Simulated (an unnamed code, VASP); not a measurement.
**AlN in two plane-wave programs**

Wanted: the spread between two codes on one cell, functional and k mesh. The structure shown is the start of the unnamed-code relaxation below; VASP solves that cell, so the two are compared at the walk's first step.

Main program and level: unnamed code; plane waves, with VASP 6.6.1 beside it; LDA.

**1. The starting structure**

It takes space group P6_3mc (No. 186, hexagonal). The conventional cell has a = 2.965 Å, b = 2.965 Å, c = 5.027 Å, α = 90.00°, β = 90.00°, γ = 120.00°. N has 4 Al at 1.83 to 1.88 Å nearest. Nearest to Al lie 4 N at 1.83 to 1.88 Å. Farther neighbours and most contacts between anions are not listed.

As a file:

```
N Al
1.0
     2.96508    0.00000    0.00000
    -1.48254    2.56783    0.00000
     0.00000    0.00000    5.02712
N Al
2 2
Cartesian
  0.0000 1.7119 1.8932
  1.4825 0.8559 4.4067
  0.0000 1.7119 0.0171
  1.4825 0.8559 2.5307
```

**2. The unnamed code: relaxation, LDA**

The unnamed code runs on its PAW soft_1 files.

The two programs are compared at the cell with which this relaxation starts, whose forces are those of its first step.

Input file input.yaml:

```yaml
crystal:
  lattice:
    - [2.9650775686, 0.0, 0.0]
    - [-1.4825387843, 2.5678324986, 0.0]
    - [0.0, 0.0, 5.0271167108]
  atoms:
    - { symbol: "N", position: [0.3333333333, 0.6666666667, 0.3765895461] }
    - { symbol: "N", position: [0.6666666667, 0.3333333333, 0.8765895461] }
    - { symbol: Al, position: [0.3333333333, 0.6666666667, 0.0034104539] }
    - { symbol: Al, position: [0.6666666667, 0.3333333333, 0.5034104539] }
kpoints:
  mp_grid: { grid: [9, 9, 6] }
hamiltonian:
  xc: lda
  pseudopotentials: { kind: paw, paw: { folder: soft_1 }, xc_functional: pbe }
scf:
  occupations: { method: fixed }
output:
  forces: true
  stress: true
  eigenvalues: true
relax:
  adjacent_minimum: "off"
  f_tol: 0.001
  max_steps: 60
  cell: { stress_tol: 0.01, fix: [a, b, gamma] }
```

Run with:

```
> dft run input.yaml --threads 8 --pin off --max-ram 16384MiB --backend cpu --events-out ev --progress --plain --runs-dir out
```

Numbers of over 12 decimals in the logs are rounded to 6 here.

The log of the run:

```text
Engine: dft, aarch64-unknown-linux-gnu
Pseudopotentials: kind: paw
Pseudopotential: N, paw, valence charge 5, recommended cutoff 420 eV (normal), soft_1/N.paw
Pseudopotential: Al, paw, valence charge 3, recommended cutoff 420 eV (normal), soft_1/Al.paw
Functional definition: SPW92
  exchange = slater_x
  correlation = pw_c
Crystal: 4 atoms, lattice volume = 38.276 Å³
Basis set: ecut = 420 eV, 737 PW (Γ)
Bands: 12, of which v1, the nominal top of the filled ones, is band 8 counted from 1 (7 counted from 0)
Symmetry: 12 space group operations
Space group: P63mc (ITA 186), of the structure as read, at distance tolerance 3.4e-5 Å
k-points: 48 of 486 (time reversal used)
Non-local potential: N, projectors of the file, l = 0: 2, l = 1: 2, l = 2: 1
Non-local potential: Al, projectors of the file, l = 0: 2, l = 1: 2, l = 2: 1
PAW form: soft (Blöchl's): semilocal exchange-correlation on the pseudo side does not see the compensation charge
PAW frozen core: N, regenerated for the run's functional, and the local potential with it (the file was generated under x = pbe(κ = 0.804, μ = 0.219515), c = pbe(β = 0.066725))
PAW frozen core: Al, regenerated for the run's functional, and the local potential with it (the file was generated under x = pbe(κ = 0.804, μ = 0.219515), c = pbe(β = 0.066725))
PAW one-centre angular grid: N, 110 points (default); XC on 64 Gauss nodes
PAW one-centre angular grid: Al, 110 points (default); XC on 64 Gauss nodes
Initial density: superposition of atomic densities (chi_scale 0.1, normalization cell, long waves kept (reshape's long-wave potential 0.00 eV rms))
Initial wavefunctions: pseudopotential atomic-orbital guess
Functional: x = slater, c = lda
SCF iter   1: F=—  HF=-1782.924276 eV  |F-HF|=—  |Δ(HF+E_count)|=         —  Δρ=1.50e-1  dr2=1.00e1  ethr=3.10e-3  ⟨swp⟩=4.8  Hψ=3167  notcnv=0  defer=63
preconditioner: auto → none  [insulator: Δε(μ)=6.462 eV  Ē_g=14.936 eV  n_scr=2 (ndim 8)  ℏωp=24.0 eV  f_vac=0.000  ε∞_Penn≈3.6]
SCF iter   2: F=—  HF=-1779.947987 eV  |F-HF|=—  |Δ(HF+E_count)|=    2.98e0  Δρ=7.65e-2  dr2=1.27e0  ethr=3.10e-3  ⟨swp⟩=3.2  Hψ=1745  notcnv=0  defer=94
SCF iter   3: F=—  HF=-1779.540480 eV  |F-HF|=—  |Δ(HF+E_count)|=   4.08e-1  Δρ=2.27e-2  dr2=9.79e-2  ethr=3.10e-3  ⟨swp⟩=2.1  Hψ=1351  notcnv=0  defer=86
SCF iter   4: F=—  HF=-1779.497939 eV  |F-HF|=—  |Δ(HF+E_count)|=   4.25e-2  Δρ=7.86e-4  dr2=8.97e-5  ethr=6.12e-4  ⟨swp⟩=2.0  Hψ=687  notcnv=0  defer=96
SCF iter   5: F=—  HF=-1779.497859 eV  |F-HF|=—  |Δ(HF+E_count)|=   8.02e-5  Δρ=2.53e-4  dr2=8.36e-6  ethr=5.61e-7  ⟨swp⟩=2.0  Hψ=962  notcnv=0  defer=96
SCF iter   6: F=—  HF=-1779.497854 eV  |F-HF|=—  |Δ(HF+E_count)|=   5.09e-6  Δρ=4.55e-5  dr2=4.24e-7  ethr=5.23e-8  ⟨swp⟩=2.0  Hψ=960  notcnv=0  defer=96
SCF iter   7: F=-1779.497854 eV  HF=-1779.497854 eV  |F-HF|=2.39e-9  |Δ(HF+E_count)|=   1.39e-7  Δρ=5.26e-6  dr2=5.60e-9  ethr=6.25e-10  ⟨swp⟩=7.1  Hψ=3361  notcnv=0
SCF 1 converged in 7 iterations: F = -1779.497854 eV  dr2 = 5.60e-9
  greatest PAW one-centre occupation: 0.788 electrons in one spin orbital (limit 2), on the N atom at site 0 (counted from 0), in its partial waves of l = 0
relax step   1: F+E_penalty+E_count = -1779.49785380 eV  Δ(F+E_penalty+E_count) = +0.000e0 eV  max|allowed force component| = 1.686e-1 eV/Å  Δτ_max = 0.0000 Å  P = +16.228 GPa  Ω = 38.276 Å³  fix = [a, b, gamma]  reactions: a +23.604, b +23.604 GPa  (7 SCF iters, dr2 threshold 1.00e-7 eV, accepted)
[...]
relax step   4: F+E_penalty+E_count = -1779.50076801 eV  Δ(F+E_penalty+E_count) = -1.575e-4 eV  max|allowed force component| = 1.187e-4 eV/Å  Δτ_max = 0.0014 Å  P = +14.725 GPa  Ω = 38.469 Å³  energy of the carried Pulay correction = -4.575e-4 eV  fix = [a, b, gamma]  reactions: a +22.084, b +22.084 GPa  (4 SCF iters, dr2 threshold 4.00e-7 eV, accepted)
[...]
relax step   5: F+E_penalty+E_count = -1779.50130889 eV  Δ(F+E_penalty+E_count) = -5.409e-4 eV  max|allowed force component| = 1.493e-4 eV/Å  Δτ_max = 0.0000 Å  P = +14.751 GPa  Ω = 38.469 Å³  fix = [a, b, gamma]  reactions: a +22.099, b +22.099 GPa  stress off target by 5.43e-2 GPa on what of the cell is left free  SCF on the basis re-selected at this cell (its energy is not comparable with the rows above)  (5 SCF iters)
[...]
relax step   6: F+E_penalty+E_count = -1779.50130027 eV  Δ(F+E_penalty+E_count) = +8.619e-6 eV  max|allowed force component| = 3.616e-5 eV/Å  Δτ_max = 0.0000 Å  P = +14.724 GPa  Ω = 38.473 Å³  energy of the carried Pulay correction = -9.303e-6 eV  fix = [a, b, gamma]  reactions: a +22.085, b +22.085 GPa  (3 SCF iters, dr2 threshold 7.38e-9 eV, accepted)
[...]
relax step   7: F+E_penalty+E_count = -1779.50130644 eV  Δ(F+E_penalty+E_count) = -6.174e-6 eV  max|allowed force component| = 3.375e-5 eV/Å  Δτ_max = 0.0000 Å  P = +14.724 GPa  Ω = 38.473 Å³  fix = [a, b, gamma]  reactions: a +22.085, b +22.085 GPa  stress off target by 2.32e-3 GPa on what of the cell is left free  SCF on the basis re-selected at this cell (its energy is not comparable with the rows above)  (5 SCF iters)
basis re-selected at this cell: Δ(F+E_penalty+E_count) = -6.174e-6 eV, ΔP = -0.000 GPa vs the last step (what re-selecting the basis moved, of the pressure what is left beyond the Pulay correction that the steps carried, after the strain that the cell walked since its last selection, with what the two solves' SCF thresholds leave and, on support functions, any second-order correction that the steps lacked; it is no m [...]
SCF converged after 5 iterations
Free energy (F): -1779.501306 eV
Harris-Foulkes:  -1779.501306 eV  (|F-HF|=2.27e-13)
Internal energy: -1779.501306 eV  (E = F + TS)
E sigma→0 (E₀):  -1779.501306 eV
Fermi energy:    7.725149 eV
--- Per-component energies (eV) ---
  E_band       = 38.160962
  E_kinetic    = 319.274943
  E_local      = -405.813032  (includes V_loc(G=0)·N_el)
  E_nonlocal   = 94.728849
  E_hartree    = 148.982485
  E_xc         = -198.006845
  E_vxc        = -215.836998  (∫ρ·V_xc dr)
  E_paw        = -1130.310535  (= ΣΔE_a)
  E_vpaw       = -52.159507  (= ΣTr[D̂ρ^β])
  E_aug_tail   = 0.001739  (compensation charges beyond the density's cutoff)
  E_ewald      = -608.630432
  E_core_change = 0.271521  (= ΣΔE_core)
  E_smearing   = -0.000000  (= −TS)
  E_closure    = -0.000000  (closes the sum)
  Σ components = -1779.501306   (vs F -1779.501306, Δ=0.00e0)
--- Forces (eV/Å), atoms counted from 1 ---
  atom   1  N      0.00000000     0.00000000    -0.00002966
  atom   2  N      0.00000000    -0.00000000    -0.00002966
  atom   3  Al    -0.00000000    -0.00000000     0.00003785
  atom   4  Al    -0.00000000     0.00000000     0.00003785
  max |Σ_I F_I| component: 1.64e-5 eV/Å
--- Stress (GPa, compression-positive) ---
       22.085350       0.000000      -0.000000
        0.000000      22.085350      -0.000000
       -0.000000       0.000000       0.002322
  P = ⅓ Tr σ = 14.7243 GPa (147.243 kbar)
--- Band table (eV; the first three rows and the last of 48) ---
  k-point 0: bands = [... 4 lower, 7.2237, 7.3096, 7.7251, 7.7251, 12.5455, 15.6485, 18.4334, 19.9532]
  k-point 1: bands = [... 4 lower, 7.2556, 7.2556, 7.6903, 7.6903, 13.0464, 15.6814, 18.2790, 19.8719]
  k-point 2: bands = [... 4 lower, 7.3444, 7.3444, 7.5954, 7.5954, 14.0763, 15.6088, 18.0651, 19.0125]
  k-point 47: bands = [... 4 lower, 3.5689, 3.5689, 6.6505, 6.6505, 14.9123, 14.9123, 15.6727, 15.6727]
--- Relaxed structure (5 steps of the walk, 5 accepted, 2 SCFs on fresh bases) ---
  F+E_penalty+E_count = -1779.50130644 eV   max|allowed force component| = 3.375e-5 eV/Å   (the final SCF, on the basis selected at the relaxed cell)
  cell:  # Å, volume = 38.4733 Å³
    - [2.965078, 0, 0]
    - [-1.482539, 2.567832, 0]
    - [0, 0.0, 5.053084]
  atoms:
    - { symbol: N, position: [0.333333, 0.666667, 0.375139] }
    - { symbol: N, position: [0.666667, 0.333333, 0.875139] }
    - { symbol: Al, position: [0.333333, 0.666667, 0.00486104] }
    - { symbol: Al, position: [0.666667, 0.333333, 0.504861] }
```

Elapsed: 3.4 s, on 8 threads of Arm Neoverse V1, shared host; peak memory 0.36 GiB.

In the SCF lines HF is the Harris–Foulkes energy and dr2 the Hartree energy of the density residual, in eV; the loop may stop once dr2 is under the threshold and the program's other checks hold. Hψ counts applications of the Hamiltonian.

**3. VASP: single point, LDA, start cell, pair 1**

The same cell, functional (in two slightly different forms) and mesh now go to VASP, with its own data sets.

Lines of VASP's logs that name or quote its potential files are left out.

Input file INCAR:

```
SYSTEM = AlN
PREC = Accurate
ENCUT = 520
EDIFF = 1E-06
NELM = 120
ISMEAR = 0
SIGMA = 0.01
LREAL = .FALSE.
ALGO = Normal
GGA = CA
NBANDS = 14
LORBIT = 11
LWAVE = .FALSE.
LCHARG = .FALSE.
ISIF = 2
LASPH = .TRUE.
GGA_COMPAT = .FALSE.
EFERMI = MIDGAP
KPAR = 2
```

Input file POSCAR:

```
AlN
1.0
    2.9650780000      0.0000000000      0.0000000000
   -1.4825390000      2.5678320000      0.0000000000
    0.0000000000      0.0000000000      5.0271170000
N Al
2 2
Direct
    0.3333333333      0.6666666667      0.3765896039
    0.6666666667      0.3333333333      0.8765895045
    0.3333333333      0.6666666667      0.0034105035
    0.6666666667      0.3333333333      0.5034104040
```

Input file KPOINTS:

```
Automatic mesh
0
Gamma
9 9 6
0 0 0
```

Potentials, in the order of the species: N and Al (LDA family, release 64).

Run with:

```
> mpirun -np 2 vasp_std
```

The log of the run:

```text
[banner, memory and clock lines left out]
running    2 mpi-ranks, on    1 nodes
 distrk:  each k-point on    1 cores,    2 groups
 distr:  one band on    1 cores,    1 groups

 POSCAR found type information on POSCAR N Al
 POSCAR found :  2 types and       4 ions
 LDA part: xc-table for (Slater(with rela. corr.)+CA(PZ))
 , standard interpolation
 POSCAR, INCAR and KPOINTS ok, starting setup
 FFT: planning ... GRIDC
 FFT: planning ... GRID_SOFT
 FFT: planning ... GRID
 WAVECAR not read
 entering main loop
       N       E                     dE             d eps       ncg     rms          rms(c)
DAV:   1     0.428746151637E+02    0.42875E+02   -0.75526E+03  1344   0.103E+03
DAV:   2    -0.346742807493E+02   -0.77549E+02   -0.70749E+02  1840   0.199E+02
DAV:   3    -0.380778142487E+02   -0.34035E+01   -0.33893E+01  1824   0.433E+01
DAV:   4    -0.380964369377E+02   -0.18623E-01   -0.18621E-01  1488   0.387E+00
DAV:   5    -0.380966077563E+02   -0.17082E-03   -0.17080E-03  1830   0.366E-01    0.129E+01
DAV:   6    -0.327382979538E+02    0.53583E+01   -0.14225E+01  1518   0.282E+01    0.469E+00
DAV:   7    -0.326721533912E+02    0.66145E-01   -0.72587E-01  1698   0.566E+00    0.293E+00
DAV:   8    -0.326156874233E+02    0.56466E-01   -0.75348E-02  1452   0.245E+00    0.410E-01
DAV:   9    -0.326109907360E+02    0.46967E-02   -0.93328E-03  1752   0.697E-01    0.206E-01
DAV:  10    -0.326111160797E+02   -0.12534E-03   -0.63068E-04  1554   0.183E-01    0.892E-02
DAV:  11    -0.326110707422E+02    0.45338E-04   -0.10581E-04  1674   0.846E-02    0.144E-02
DAV:  12    -0.326110708305E+02   -0.88318E-07   -0.20393E-06  1564   0.116E-02
   1 F= -.32611071E+02 E0= -.32611071E+02  d E =0.000000E+00
```

OUTCAR, selected parts (step 3):

```text
ion  position               nearest neighbor table
   1  0.333  0.667  0.377-   4 1.83   4 1.83   4 1.83   3 1.88
   2  0.667  0.333  0.877-   3 1.83   3 1.83   3 1.83   4 1.88
   3  0.333  0.667  0.003-   2 1.83   2 1.83   2 1.83   1 1.88   4 3.04   4 3.04   4 3.04   4 3.04
                             4 3.04   4 3.04
   4  0.667  0.333  0.503-   1 1.83   1 1.83   1 1.83   2 1.88   3 3.04   3 3.04   3 3.04   3 3.04
                             3 3.04   3 3.04

  LATTYP: Found a hexagonal cell.
 ALAT       =     2.9650780000
 C/A-ratio  =     1.6954417388

 Subroutine GETGRP returns: Found 12 space group operations
 (whereof  6 operations were pure point group operations)

The static configuration has the point symmetry C_3v.
 The point group associated with its full space group is C_6v.

 Found     48 irreducible k-points:

   k-points           NKPTS =     48   k-points in BZ     NKDIM =     48   number of bands    NBANDS=     14

   dimension x,y,z NGX =    24 NGY =   24 NGZ =   40
   dimension x,y,z NGXF=    48 NGYF=   48 NGZF=   80

   ENCUT  =  520.0 eV  38.22 Ry    6.18 a.u.   5.51  5.51  9.35*2*pi/ulx,y,z

   NELECT =      16.0000    total number of electrons

 k-points in reciprocal lattice and weights: Automatic mesh
   0.00000000  0.00000000  0.00000000       0.002
   0.11111111  0.00000000  0.00000000       0.012
   0.22222222  0.00000000  0.00000000       0.012
   0.33333333  0.00000000  0.00000000       0.012
   0.44444444  0.00000000  0.00000000       0.012
   0.11111111  0.11111111  0.00000000       0.012
   0.22222222  0.11111111  0.00000000       0.025
   0.33333333  0.11111111  0.00000000       0.025
   0.44444444  0.11111111  0.00000000       0.012
[...]
0.33333333  0.22222222  0.50000000       0.025
   0.33333333  0.33333333  0.50000000       0.004

 average (electrostatic) potential at core
       1 -58.9201       2 -58.9201       3 -68.7411       4 -68.7411

 E-fermi :   9.0255

 k-point     1 :       0.0000    0.0000    0.0000
  band No.  band energies     occupation
    ...
      4       6.1821      2.00000
      5       6.1821      2.00000
      6       6.3860      2.00000
      7       6.6995      2.00000
      8       6.6995      2.00000
      9      11.6415      0.00000
     10      14.6644      0.00000
     11      17.5537      0.00000
     12      18.9439      0.00000
     13      18.9439      0.00000
    ...

 k-point     2 :       0.1111    0.0000    0.0000
  band No.  band energies     occupation
    ...
      4       5.3946      2.00000
      5       5.9638      2.00000
      6       5.9916      2.00000
      7       6.3453      2.00000
      8       6.6573      2.00000
      9      12.2590      0.00000
     10      15.2767      0.00000
     11      16.8397      0.00000
     12      17.8054      0.00000
     13      19.4433      0.00000
    ...

 k-point     3 :       0.2222    0.0000    0.0000
  band No.  band energies     occupation
    ...
      4       3.7009      2.00000
      5       4.5963      2.00000
      6       5.5212      2.00000
      7       6.1625      2.00000
      8       6.4834      2.00000
      9      13.2421      0.00000
     10      15.0037      0.00000
     11      15.4977      0.00000
     12      17.6496      0.00000
     13      19.1414      0.00000
    ...

  Total        5.8829391      5.8829351      0.5264587      0.0000000      0.0000000      0.0000000
  in kB      246.2539550    246.2537877     22.0370347      0.0000000      0.0000000      0.0000000
  external PRESSURE =     171.5149258 kB  Pullay stress =       0.0000000 kB

  energy-cutoff  :      520.00
  volume of cell :       38.28
      direct lattice vectors                 reciprocal lattice vectors
     2.965078000  0.000000000  0.000000000     0.337259256  0.194716788  0.000000000
    -1.482539000  2.567832000  0.000000000     0.000000000  0.389433577  0.000000000
     0.000000000  0.000000000  5.027117000     0.000000000  0.000000000  0.198921171

 POSITION                                       TOTAL-FORCE (eV/Angst)
 -----------------------------------------------------------------------------------
     -0.00000      1.71189      1.89316         0.000000      0.000000     -0.184487
      1.48254      0.85594      4.40672        -0.000000     -0.000000     -0.184487
     -0.00000      1.71189      0.01715        -0.000000     -0.000000      0.184487
      1.48254      0.85594      2.53070         0.000000     -0.000000      0.184487
 -----------------------------------------------------------------------------------
    total drift:                               -0.000000     -0.000000      0.001213

  FREE ENERGIE OF THE ION-ELECTRON SYSTEM (eV)
  ---------------------------------------------------
  free  energy   TOTEN  =       -32.6110708305 eV

  energy  without entropy=      -32.6110708305  energy(sigma->0) =      -32.61107083

 total charge
# of ion       s       p       d       tot
------------------------------------------
    1        1.218   2.680   0.000   3.897
    2        1.218   2.680   0.000   3.897
    3        0.392   0.503   0.000   0.895
    4        0.392   0.503   0.000   0.895
--------------------------------------------------
tot          3.218   6.366   0.000   9.585

[... 3 further parts left out ...]
```

The run ends at a pressure of 17.15 GPa, with forces up to 0.18 eV/Å.

**4. Differences**

Known differences besides the potentials themselves: the two LDA forms differ slightly; fixed occupations in the unnamed code, narrow Gaussian smearing in VASP; the cutoff is 420 eV in the unnamed code and 520 eV in VASP; VASP's log shows a relativistic correction to its local exchange, the unnamed code's none. Total energies have different zeros and are not compared.

Forces (eV/Å; atoms numbered as in POSCAR):

| atom | unnamed code x, y, z | VASP x, y, z |
| --- | --- | --- |
| N1 | 0.000, 0.000, -0.169 | 0.000, 0.000, -0.184 |
| N2 | 0.000, 0.000, -0.169 | 0.000, 0.000, -0.184 |
| Al3 | 0.000, 0.000, 0.169 | 0.000, 0.000, 0.184 |
| Al4 | 0.000, 0.000, 0.169 | 0.000, 0.000, 0.184 |

The forces differ by 9.2 meV/Å r.m.s., which is 8.6 % of the r.m.s. force of 0.107 eV/Å (both taken over all components).

**5. The unnamed code: relaxation, LDA**

The two programs are compared at the cell with which this relaxation starts, whose forces are those of its first step. The cell compared in this pair holds 40.03 Å³, against 38.28 Å³ for the pair before.

The structure compared here is the start of the unnamed-code relaxation; VASP solves that cell, so the two are compared at the walk's first step.

input.yaml, the sections that differ from step 2:

```yaml
crystal:
  lattice:
    - [3.0577362426, 0.0, 0.0]
    - [-1.5288681213, 2.6480772642, 0.0]
    - [0.0, 0.0, 4.9431753238]
  atoms:
    - { symbol: "N", position: [0.3333333333, 0.6666666667, 0.3809902453] }
    - { symbol: "N", position: [0.6666666667, 0.3333333333, 0.8809902453] }
    - { symbol: Al, position: [0.3333333333, 0.6666666667, -0.0009902453] }
    - { symbol: Al, position: [0.6666666667, 0.3333333333, 0.4990097547] }
# kpoints, hamiltonian, scf, output, relax: as in step 2
```

Run with:

```
> dft run input.yaml --threads 8 --pin off --max-ram 16384MiB --backend cpu --events-out ev --progress --plain --runs-dir out
```

The log of the run:

```text
[...]
Crystal: 4 atoms, lattice volume = 40.025 Å³
Basis set: ecut = 420 eV, 785 PW (Γ)
Bands: 12, of which v1, the nominal top of the filled ones, is band 8 counted from 1 (7 counted from 0)
Symmetry: 12 space group operations
[...]
k-points: 48 of 486 (time reversal used)
[...]
--- Relaxed structure (6 steps of the walk, 6 accepted, 2 SCFs on fresh bases) ---
[...]
cell:  # Å, volume = 40.2615 Å³
    - [3.057736, 0, 0]
    - [-1.528868, 2.648077, 0]
    - [0, 0, 4.972324]
  atoms:
    - { symbol: N, position: [0.333333, 0.666667, 0.379509] }
    - { symbol: N, position: [0.666667, 0.333333, 0.879509] }
    - { symbol: Al, position: [0.333333, 0.666667, 0.000491141] }
    - { symbol: Al, position: [0.666667, 0.333333, 0.500491] }
[key lines of the parts left out:]
SCF converged after 5 iterations
Free energy (F): -1779.700412 eV
Fermi energy:    7.144735 eV
P = ⅓ Tr σ = 3.2789 GPa (32.789 kbar)
```

The job ended after 3.8 s (8 threads of Arm Neoverse V1, shared host; peak memory 0.36 GiB).

(Part 1 of 2 ends here.)

[Lines on the potential files, build, host, timing and source positions are cut from VASP's logs without a mark.]

[Logs are printed without paths, hosts, clocks, repeated set-up lines and the standing remarks that a program may print on its own settings, such as how far it seeks lower states.]

[Hosts, paths, dates, database ids (printed as entryN), source tags and the programs' standing remarks are cut or masked in the printed files.]

[VASP runs that did not converge can be left out without a line of their own.]
